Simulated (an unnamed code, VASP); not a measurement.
**MoSe2: VASP beside the unnamed code**

Wanted: the spread between two codes on one cell, functional and k mesh. The cell is taken from a series of runs on this material, whose earlier steps may have relaxed, scaled, displaced or heated it; both programs get it as it stands.

Method: plane waves, with VASP 6.6.1 beside it; PBE with D3(BJ), in the unnamed code.

### 1. Starting point

Symmetry: P6_3/mmc, No. 194, hexagonal system. Conventional cell: a = 3.268 Å, b = 3.268 Å, c = 12.608 Å, α = 90.00°, β = 90.00°, γ = 120.00°. Mo has 6 Se at 2.52 Å nearest. Se has 3 Mo at 2.52 Å nearest. Farther neighbours and most contacts between anions are not listed.

Coordinates:

```
Mo Se
1.0
     3.26797    0.00000    0.00000
    -1.63398    2.83014    0.00000
     0.00000    0.00000   12.60848
Mo Se
2 4
Direct
  0.33333 0.66667 0.25000
  0.66667 0.33333 0.75000
  0.33333 0.66667 0.61716
  0.66667 0.33333 0.11716
  0.33333 0.66667 0.88284
  0.66667 0.33333 0.38284
```

### 2. VASP: zone-centre phonons, PBE with D3(BJ)

Second derivatives magnify differences that forces hide, and they need a tight electronic threshold.

Lines of VASP's logs that name or quote its potential files are left out.

Input file INCAR:

```
SYSTEM = MoSe2
PREC = Accurate
ENCUT = 500
EDIFF = 1E-08
NELM = 120
ISMEAR = 0
SIGMA = 0.01
LREAL = .FALSE.
ALGO = Normal
GGA = PE
IVDW = 12
NBANDS = 32
LASPH = .TRUE.
LORBIT = 11
LWAVE = .FALSE.
LCHARG = .FALSE.
ISIF = 2
IBRION = 6
NFREE = 2
POTIM = 0.015
NSW = 1
GGA_COMPAT = .FALSE.
EFERMI = MIDGAP
KPAR = 2
```

Input file POSCAR:

```
MoSe2
1.0
    3.2679694566      0.0000000000      0.0000000000
   -1.6339847283      2.8301445682      0.0000000000
    0.0000000000      0.0000000000     12.6084848862
Mo Se
2 4
Direct
    0.3333333334      0.6666666668      0.2500000000
    0.6666666668      0.3333333334      0.7500000000
    0.3333333334      0.6666666668      0.6171648117
    0.6666666668      0.3333333334      0.1171648117
    0.3333333334      0.6666666668      0.8828351883
    0.6666666668      0.3333333334      0.3828351883
```

Input file KPOINTS:

```
Automatic mesh
0
Gamma
9 9 2
0 0 0
```

Potentials, in the order of the species: Mo_sv and Se (PBE family, release 64).

The run is started by

```bash
$ mpirun -np 2 vasp_std
```

Numbers of over 12 decimals in the logs are rounded to 6 here.

The program printed:

```text
[banner, memory and clock lines left out]
running    2 mpi-ranks, on    1 nodes
 distrk:  each k-point on    1 cores,    2 groups
 distr:  one band on    1 cores,    1 groups

 POSCAR found type information on POSCAR MoSe
 POSCAR found :  2 types and       6 ions
 LDA part: xc-table for (Slater+PW92), standard interpolation
 POSCAR, INCAR and KPOINTS ok, starting setup
 FFT: planning ... GRIDC
 FFT: planning ... GRID_SOFT
 FFT: planning ... GRID
 WAVECAR not read
 entering main loop
       N       E                     dE             d eps       ncg     rms          rms(c)
DAV:   1     0.427315308359E+03    0.42732E+03   -0.28426E+04  1752   0.148E+03
DAV:   2    -0.173016778014E+02   -0.44462E+03   -0.43403E+03  1904   0.370E+02
DAV:   3    -0.412416846654E+02   -0.23940E+02   -0.23726E+02  2040   0.729E+01
DAV:   4    -0.416553059282E+02   -0.41362E+00   -0.41279E+00  1816   0.940E+00
DAV:   5    -0.416635040758E+02   -0.81981E-02   -0.81931E-02  2032   0.119E+00    0.255E+01
DAV:   6    -0.404651048349E+02    0.11984E+01   -0.13487E+01  1680   0.197E+01    0.761E+00
DAV:   7    -0.401275465405E+02    0.33756E+00   -0.90209E+00  1688   0.139E+01    0.676E+00
DAV:   8    -0.397568578274E+02    0.37069E+00   -0.14100E+00  1872   0.629E+00    0.177E+00
DAV:   9    -0.397626408197E+02   -0.57830E-02   -0.13796E-01  1928   0.180E+00    0.102E+00
DAV:  10    -0.397575551272E+02    0.50857E-02   -0.30368E-02  1920   0.101E+00    0.130E-01
DAV:  11    -0.397577735208E+02   -0.21839E-03   -0.10189E-03  1872   0.172E-01    0.551E-02
DAV:  12    -0.397577582896E+02    0.15231E-04   -0.26426E-04  1928   0.921E-02    0.171E-02
DAV:  13    -0.397577726731E+02   -0.14383E-04   -0.36155E-05  1816   0.316E-02    0.152E-02
DAV:  14    -0.397577728510E+02   -0.17795E-06   -0.98468E-06  1992   0.166E-02    0.241E-03
DAV:  15    -0.397577728103E+02    0.40669E-07   -0.31713E-07  1632   0.270E-03    0.312E-03
DAV:  16    -0.397577728212E+02   -0.10854E-07   -0.16169E-07  2000   0.206E-03    0.259E-04
DAV:  17    -0.397577728139E+02    0.73005E-08   -0.59474E-09  1240   0.380E-04
   1 F= -.42678075E+02 E0= -.42678075E+02  d E =0.000000E+00
[... from here on, the cycles between the ionic steps are left out ...]
   2 F= -.42676074E+02 E0= -.42676074E+02  d E =0.000000E+00
   3 F= -.42676074E+02 E0= -.42676074E+02  d E =0.000000E+00
   4 F= -.42675036E+02 E0= -.42675036E+02  d E =0.000000E+00
   5 F= -.42675036E+02 E0= -.42675036E+02  d E =0.000000E+00
   6 F= -.42677115E+02 E0= -.42677115E+02  d E =0.000000E+00
   7 F= -.42677115E+02 E0= -.42677115E+02  d E =0.000000E+00
   8 F= -.42675733E+02 E0= -.42675733E+02  d E =0.000000E+00
 Finite differences progress:
  Degree of freedom:   4/  4
  Displacement:        1/  2
  Total:               7/  8
 bond charge predicted
       N       E                     dE             d eps       ncg     rms          rms(c)
DAV:   1    -0.397548049869E+02    0.64670E-03   -0.80279E-01  1552   0.312E+00    0.499E-01
DAV:   2    -0.397566425711E+02   -0.18376E-02   -0.23559E-02  1904   0.584E-01    0.228E-01
DAV:   3    -0.397565999408E+02    0.42630E-04   -0.37441E-04  1680   0.109E-01    0.126E-01
DAV:   4    -0.397565868550E+02    0.13086E-04   -0.88467E-05  1872   0.496E-02    0.149E-02
DAV:   5    -0.397565855069E+02    0.13481E-05   -0.22922E-05  1984   0.284E-02    0.848E-03
DAV:   6    -0.397565847844E+02    0.72255E-06   -0.58380E-06  1928   0.126E-02    0.408E-03
DAV:   7    -0.397565847322E+02    0.52176E-07   -0.57120E-07  1848   0.344E-03    0.239E-03
DAV:   8    -0.397565847017E+02    0.30443E-07   -0.13318E-07  1656   0.192E-03    0.496E-04
DAV:   9    -0.397565847180E+02   -0.16226E-07   -0.12812E-08  1080   0.597E-04    0.253E-04
DAV:  10    -0.397565847198E+02   -0.18445E-08   -0.24635E-09   952   0.273E-04
   9 F= -.42676915E+02 E0= -.42676915E+02  d E =0.000000E+00
 Finite differences progress:
  Degree of freedom:   4/  4
  Displacement:        2/  2
  Total:               8/  8
```

Hardware: 2 MPI ranks of Intel Xeon Platinum 8375C at 2.90GHz (Ice Lake), shared host.

OUTCAR, selected parts (step 2):

```text
ion  position               nearest neighbor table
   1  0.333  0.667  0.250-   4 2.52   6 2.52   4 2.52   6 2.52   4 2.52   6 2.52
   2  0.667  0.333  0.750-   3 2.52   5 2.52   3 2.52   5 2.52   3 2.52   5 2.52
   3  0.333  0.667  0.617-   2 2.52   2 2.52   2 2.52
   4  0.667  0.333  0.117-   1 2.52   1 2.52   1 2.52
   5  0.333  0.667  0.883-   2 2.52   2 2.52   2 2.52
   6  0.667  0.333  0.383-   1 2.52   1 2.52   1 2.52

  LATTYP: Found a hexagonal cell.
 ALAT       =     3.2679694566
 C/A-ratio  =     3.8582015694

 Subroutine GETGRP returns: Found 24 space group operations
 (whereof 12 operations were pure point group operations)

The static configuration has the point symmetry D_3d.
 The point group associated with its full space group is D_6h.

 Found     24 irreducible k-points:

   k-points           NKPTS =     24   k-points in BZ     NKDIM =     24   number of bands    NBANDS=     32

   dimension x,y,z NGX =    24 NGY =   24 NGZ =   96
   dimension x,y,z NGXF=    48 NGYF=   48 NGZF=  192

   ENCUT  =  500.0 eV  36.75 Ry    6.06 a.u.   5.96  5.96 22.99*2*pi/ulx,y,z

   NELECT =      52.0000    total number of electrons

 k-points in reciprocal lattice and weights: Automatic mesh
   0.00000000  0.00000000  0.00000000       0.006
   0.11111111  0.00000000  0.00000000       0.037
   0.22222222  0.00000000  0.00000000       0.037
   0.33333333  0.00000000  0.00000000       0.037
   0.44444444  0.00000000  0.00000000       0.037
   0.11111111  0.11111111  0.00000000       0.037
   0.22222222  0.11111111  0.00000000       0.074
   0.33333333  0.11111111  0.00000000       0.074
   0.44444444  0.11111111  0.00000000       0.037
[...]
0.33333333  0.22222222  0.50000000       0.074
   0.33333333  0.33333333  0.50000000       0.012

 Edisp (eV)   -2.92028

 average (electrostatic) potential at core
       1 -75.0277       2 -75.0259       3 -51.6268       4 -51.6343       5 -51.6258
       6 -51.6372

 E-fermi :   7.3320

 k-point     1 :       0.0000    0.0000    0.0000
  band No.  band energies     occupation
    ...
     22       5.4589      2.00000
     23       5.4589      2.00000
     24       5.6733      2.00000
     25       6.3200      2.00000
     26       6.9348      2.00000
     27       9.3822      0.00000
     28       9.3822      0.00000
     29       9.4817      0.00000
     30       9.4817      0.00000
     31       9.5125      0.00000
    ...

 k-point     2 :       0.1111    0.0000    0.0000
  band No.  band energies     occupation
    ...
     22       5.1897      2.00000
     23       5.4033      2.00000
     24       5.7206      2.00000
     25       6.3963      2.00000
     26       6.6010      2.00000
     27       8.9981      0.00000
     28       9.0548      0.00000
     29       9.1610      0.00000
     30       9.2235      0.00000
     31       9.2351      0.00000
    ...

 k-point     3 :       0.2222    0.0000    0.0000
  band No.  band energies     occupation
    ...
     22       4.9878      2.00000
     23       5.0929      2.00000
     24       5.6487      2.00000
     25       5.7798      2.00000
     26       5.8235      2.00000
     27       8.1168      0.00000
     28       8.7196      0.00000
     29       8.8231      0.00000
     30       8.9799      0.00000
     31       9.0886      0.00000
    ...

  FREE ENERGIE OF THE ION-ELECTRON SYSTEM (eV)
  ---------------------------------------------------
  free  energy   TOTEN  =       -42.6769146391 eV

  energy  without entropy=      -42.6769146391  energy(sigma->0) =      -42.67691464

 Eigenvectors and eigenvalues of the dynamical matrix
 ----------------------------------------------------

   1 f  =   10.578268 THz    66.465215 2PiTHz  352.853026 cm-1    43.748180 meV
             X         Y         Z           dx          dy          dz
      0.000000  1.886763  3.152121    -0.000000   -0.000000   -0.553795
      1.633985  0.943382  9.456364     0.000000    0.000000    0.553795
      0.000000  1.886763  7.781513    -0.000000   -0.000000   -0.310894
      1.633985  0.943382  1.477271     0.000000    0.000000    0.310894
      0.000000  1.886763 11.131214    -0.000000    0.000000   -0.310894
      1.633985  0.943382  4.826972    -0.000000    0.000000    0.310894

   2 f  =   10.449394 THz    65.655476 2PiTHz  348.554250 cm-1    43.215200 meV
             X         Y         Z           dx          dy          dz
      0.000000  1.886763  3.152121    -0.000000    0.000000    0.557710
      1.633985  0.943382  9.456364     0.000000    0.000000    0.557710
      0.000000  1.886763  7.781513    -0.000000   -0.000000   -0.307376
      1.633985  0.943382  1.477271     0.000000   -0.000000   -0.307376
      0.000000  1.886763 11.131214    -0.000000    0.000000   -0.307376
      1.633985  0.943382  4.826972    -0.000000   -0.000000   -0.307376

   3 f  =    8.516890 THz    53.513196 2PiTHz  284.092858 cm-1    35.223009 meV
             X         Y         Z           dx          dy          dz
      0.000000  1.886763  3.152121    -0.557766    0.000007   -0.000000
      1.633985  0.943382  9.456364    -0.557766    0.000007    0.000000
      0.000000  1.886763  7.781513     0.307325   -0.000004    0.000000
      1.633985  0.943382  1.477271     0.307325   -0.000004    0.000000
      0.000000  1.886763 11.131214     0.307325   -0.000004   -0.000000
      1.633985  0.943382  4.826972     0.307325   -0.000004   -0.000000

   4 f  =    8.516890 THz    53.513196 2PiTHz  284.092858 cm-1    35.223009 meV
             X         Y         Z           dx          dy          dz
      0.000000  1.886763  3.152121     0.000007    0.557766   -0.000000
      1.633985  0.943382  9.456364     0.000007    0.557766    0.000000
      0.000000  1.886763  7.781513    -0.000004   -0.307325   -0.000000
      1.633985  0.943382  1.477271    -0.000004   -0.307325    0.000000
      0.000000  1.886763 11.131214    -0.000004   -0.307325   -0.000000
      1.633985  0.943382  4.826972    -0.000004   -0.307325    0.000000

   5 f  =    8.508707 THz    53.461784 2PiTHz  283.819921 cm-1    35.189169 meV
             X         Y         Z           dx          dy          dz
      0.000000  1.886763  3.152121     0.558367    0.000003   -0.000000
      1.633985  0.943382  9.456364    -0.558367   -0.000003    0.000000
      0.000000  1.886763  7.781513     0.306779    0.000002    0.000000
      1.633985  0.943382  1.477271    -0.306779   -0.000002   -0.000000
      0.000000  1.886763 11.131214     0.306779    0.000002   -0.000000
      1.633985  0.943382  4.826972    -0.306779   -0.000002   -0.000000

   6 f  =    8.508707 THz    53.461784 2PiTHz  283.819921 cm-1    35.189169 meV
             X         Y         Z           dx          dy          dz
      0.000000  1.886763  3.152121    -0.000003    0.558367    0.000000
      1.633985  0.943382  9.456364     0.000003   -0.558367    0.000000
      0.000000  1.886763  7.781513    -0.000002    0.306779    0.000000
      1.633985  0.943382  1.477271     0.000002   -0.306779    0.000000
      0.000000  1.886763 11.131214    -0.000002    0.306779    0.000000
      1.633985  0.943382  4.826972     0.000002   -0.306779    0.000000

   7 f  =    7.410099 THz    46.559023 2PiTHz  247.174286 cm-1    30.645692 meV
             X         Y         Z           dx          dy          dz
      0.000000  1.886763  3.152121     0.000000   -0.000000   -0.000000
      1.633985  0.943382  9.456364    -0.000000    0.000000    0.000000
      0.000000  1.886763  7.781513     0.000000   -0.000000   -0.500000
      1.633985  0.943382  1.477271     0.000000    0.000000   -0.500000
      0.000000  1.886763 11.131214    -0.000000    0.000000    0.500000
      1.633985  0.943382  4.826972    -0.000000   -0.000000    0.500000

   8 f  =    7.181596 THz    45.123296 2PiTHz  239.552246 cm-1    29.700680 meV
             X         Y         Z           dx          dy          dz
      0.000000  1.886763  3.152121    -0.000000   -0.000000    0.000000
      1.633985  0.943382  9.456364     0.000000    0.000000   -0.000000
      0.000000  1.886763  7.781513    -0.000000    0.000000    0.500000
      1.633985  0.943382  1.477271     0.000000    0.000000   -0.500000
      0.000000  1.886763 11.131214     0.000000    0.000000   -0.500000
      1.633985  0.943382  4.826972    -0.000000   -0.000000    0.500000

   9 f  =    5.061615 THz    31.803068 2PiTHz  168.837318 cm-1    20.933150 meV
             X         Y         Z           dx          dy          dz
      0.000000  1.886763  3.152121    -0.000000    0.000000   -0.000000
      1.633985  0.943382  9.456364    -0.000000   -0.000000    0.000000
      0.000000  1.886763  7.781513    -0.500000   -0.000016   -0.000000
      1.633985  0.943382  1.477271    -0.500000   -0.000016    0.000000
      0.000000  1.886763 11.131214     0.500000    0.000016    0.000000
      1.633985  0.943382  4.826972     0.500000    0.000016   -0.000000

  10 f  =    5.061615 THz    31.803068 2PiTHz  168.837318 cm-1    20.933150 meV
             X         Y         Z           dx          dy          dz
      0.000000  1.886763  3.152121     0.000000   -0.000000   -0.000000
      1.633985  0.943382  9.456364     0.000000   -0.000000   -0.000000
      0.000000  1.886763  7.781513     0.000016   -0.500000    0.000000
      1.633985  0.943382  1.477271     0.000016   -0.500000   -0.000000
      0.000000  1.886763 11.131214    -0.000016    0.500000    0.000000
      1.633985  0.943382  4.826972    -0.000016    0.500000   -0.000000

  11 f  =    4.982753 THz    31.307560 2PiTHz  166.206749 cm-1    20.607001 meV
             X         Y         Z           dx          dy          dz
      0.000000  1.886763  3.152121    -0.000000    0.000000    0.000000
      1.633985  0.943382  9.456364     0.000000    0.000000   -0.000000
      0.000000  1.886763  7.781513     0.500000    0.000020    0.000000
      1.633985  0.943382  1.477271    -0.500000   -0.000020    0.000000
      0.000000  1.886763 11.131214    -0.500000   -0.000020   -0.000000
      1.633985  0.943382  4.826972     0.500000    0.000020    0.000000

  12 f  =    4.982753 THz    31.307560 2PiTHz  166.206749 cm-1    20.607001 meV
             X         Y         Z           dx          dy          dz
      0.000000  1.886763  3.152121    -0.000000    0.000000    0.000000
      1.633985  0.943382  9.456364    -0.000000   -0.000000   -0.000000
      0.000000  1.886763  7.781513     0.000020   -0.500000    0.000000
      1.633985  0.943382  1.477271    -0.000020    0.500000    0.000000
      0.000000  1.886763 11.131214    -0.000020    0.500000    0.000000
      1.633985  0.943382  4.826972     0.000020   -0.500000    0.000000

  13 f  =    1.706100 THz    10.719741 2PiTHz   56.909363 cm-1     7.055859 meV
             X         Y         Z           dx          dy          dz
      0.000000  1.886763  3.152121    -0.000000   -0.000000    0.439671
      1.633985  0.943382  9.456364    -0.000000   -0.000000   -0.439671
      0.000000  1.886763  7.781513    -0.000000   -0.000000   -0.391592
      1.633985  0.943382  1.477271    -0.000000   -0.000000    0.391592
      0.000000  1.886763 11.131214    -0.000000   -0.000000   -0.391592
      1.633985  0.943382  4.826972     0.000000   -0.000000    0.391592
    [... 42 further lines ...]
      1.633985  0.943382  1.477271     0.256950    0.299213   -0.000000
      0.000000  1.886763 11.131214     0.256950    0.299213   -0.000000
      1.633985  0.943382  4.826972     0.256950    0.299213   -0.000000

 ELASTIC MODULI CONTR FROM IONIC RELAXATION (kBar)
 Direction    XX          YY          ZZ          XY          YZ          ZX
 --------------------------------------------------------------------------------
 XX        -370.5828   -206.1374   -763.7827     -0.0000      0.0000      0.0000
 YY        -206.1374   -370.5828   -763.7827      0.0000     -0.0000      0.0000
 ZZ        -763.7827   -763.7827  -2023.0398      0.0000     -0.0000      0.0000
 XY          -0.0000      0.0000      0.0000    -82.2227     -0.0000     -0.0000
 YZ           0.0000     -0.0000     -0.0000     -0.0000  -1075.5643      0.0000
 ZX           0.0000      0.0000      0.0000      0.0000      0.0000  -1075.5627
 --------------------------------------------------------------------------------

 total charge
# of ion       s       p       d       tot
------------------------------------------
    1        2.275   6.188   3.962  12.425
    2        2.275   6.188   3.962  12.425
    3        1.481   2.331   0.067   3.879
    4        1.481   2.331   0.067   3.879
    5        1.481   2.331   0.067   3.879
    6        1.481   2.331   0.067   3.879
--------------------------------------------------
tot         10.475  21.698   8.191  40.364

[... 3 further parts left out ...]
```

CONTCAR:

```
MoSe2
   1.00000000000000
     3.2679694565999999    0.0000000000000000    0.0000000000000000
    -1.6339847283000000    2.8301445682000002    0.0000000000000000
     0.0000000000000000    0.0000000000000000   12.6084848861999994
  Mo              Se
     2     4
Direct
     0.3333333333999988    0.6666666667999976    0.2500000000000000
     0.6666666667999976    0.3333333333999988    0.7500000000000000
     0.3333333333999989    0.6666666667999978    0.6159751366410712
     0.6666666667999976    0.3333333333999988    0.1171648117000004
     0.3333333333999988    0.6666666667999976    0.8828351882999996
     0.6666666667999976    0.3333333333999988    0.3828351882999996
```

This run has no spin polarisation, so a moment on Mo, if there is one, isn't seen. The last energy, forces, stress and levels in OUTCAR belong to the last displaced cell, not to the cell of POSCAR.

Levels, forces or a CONTCAR printed for this step are those of its last displaced cell, not of the structure at rest.

(Part 1 of 2 ends here.)

[Lines on the potential files, build, host, timing and source positions are cut from VASP's logs without a mark.]

[Logs are printed without paths, hosts, clocks, repeated set-up lines and the standing remarks that a program may print on its own settings, such as how far it seeks lower states.]

[Hosts, paths, dates, database ids (printed as entryN), source tags and the programs' standing remarks are cut or masked in the printed files.]

[VASP runs that did not converge can be left out without a line of their own.]
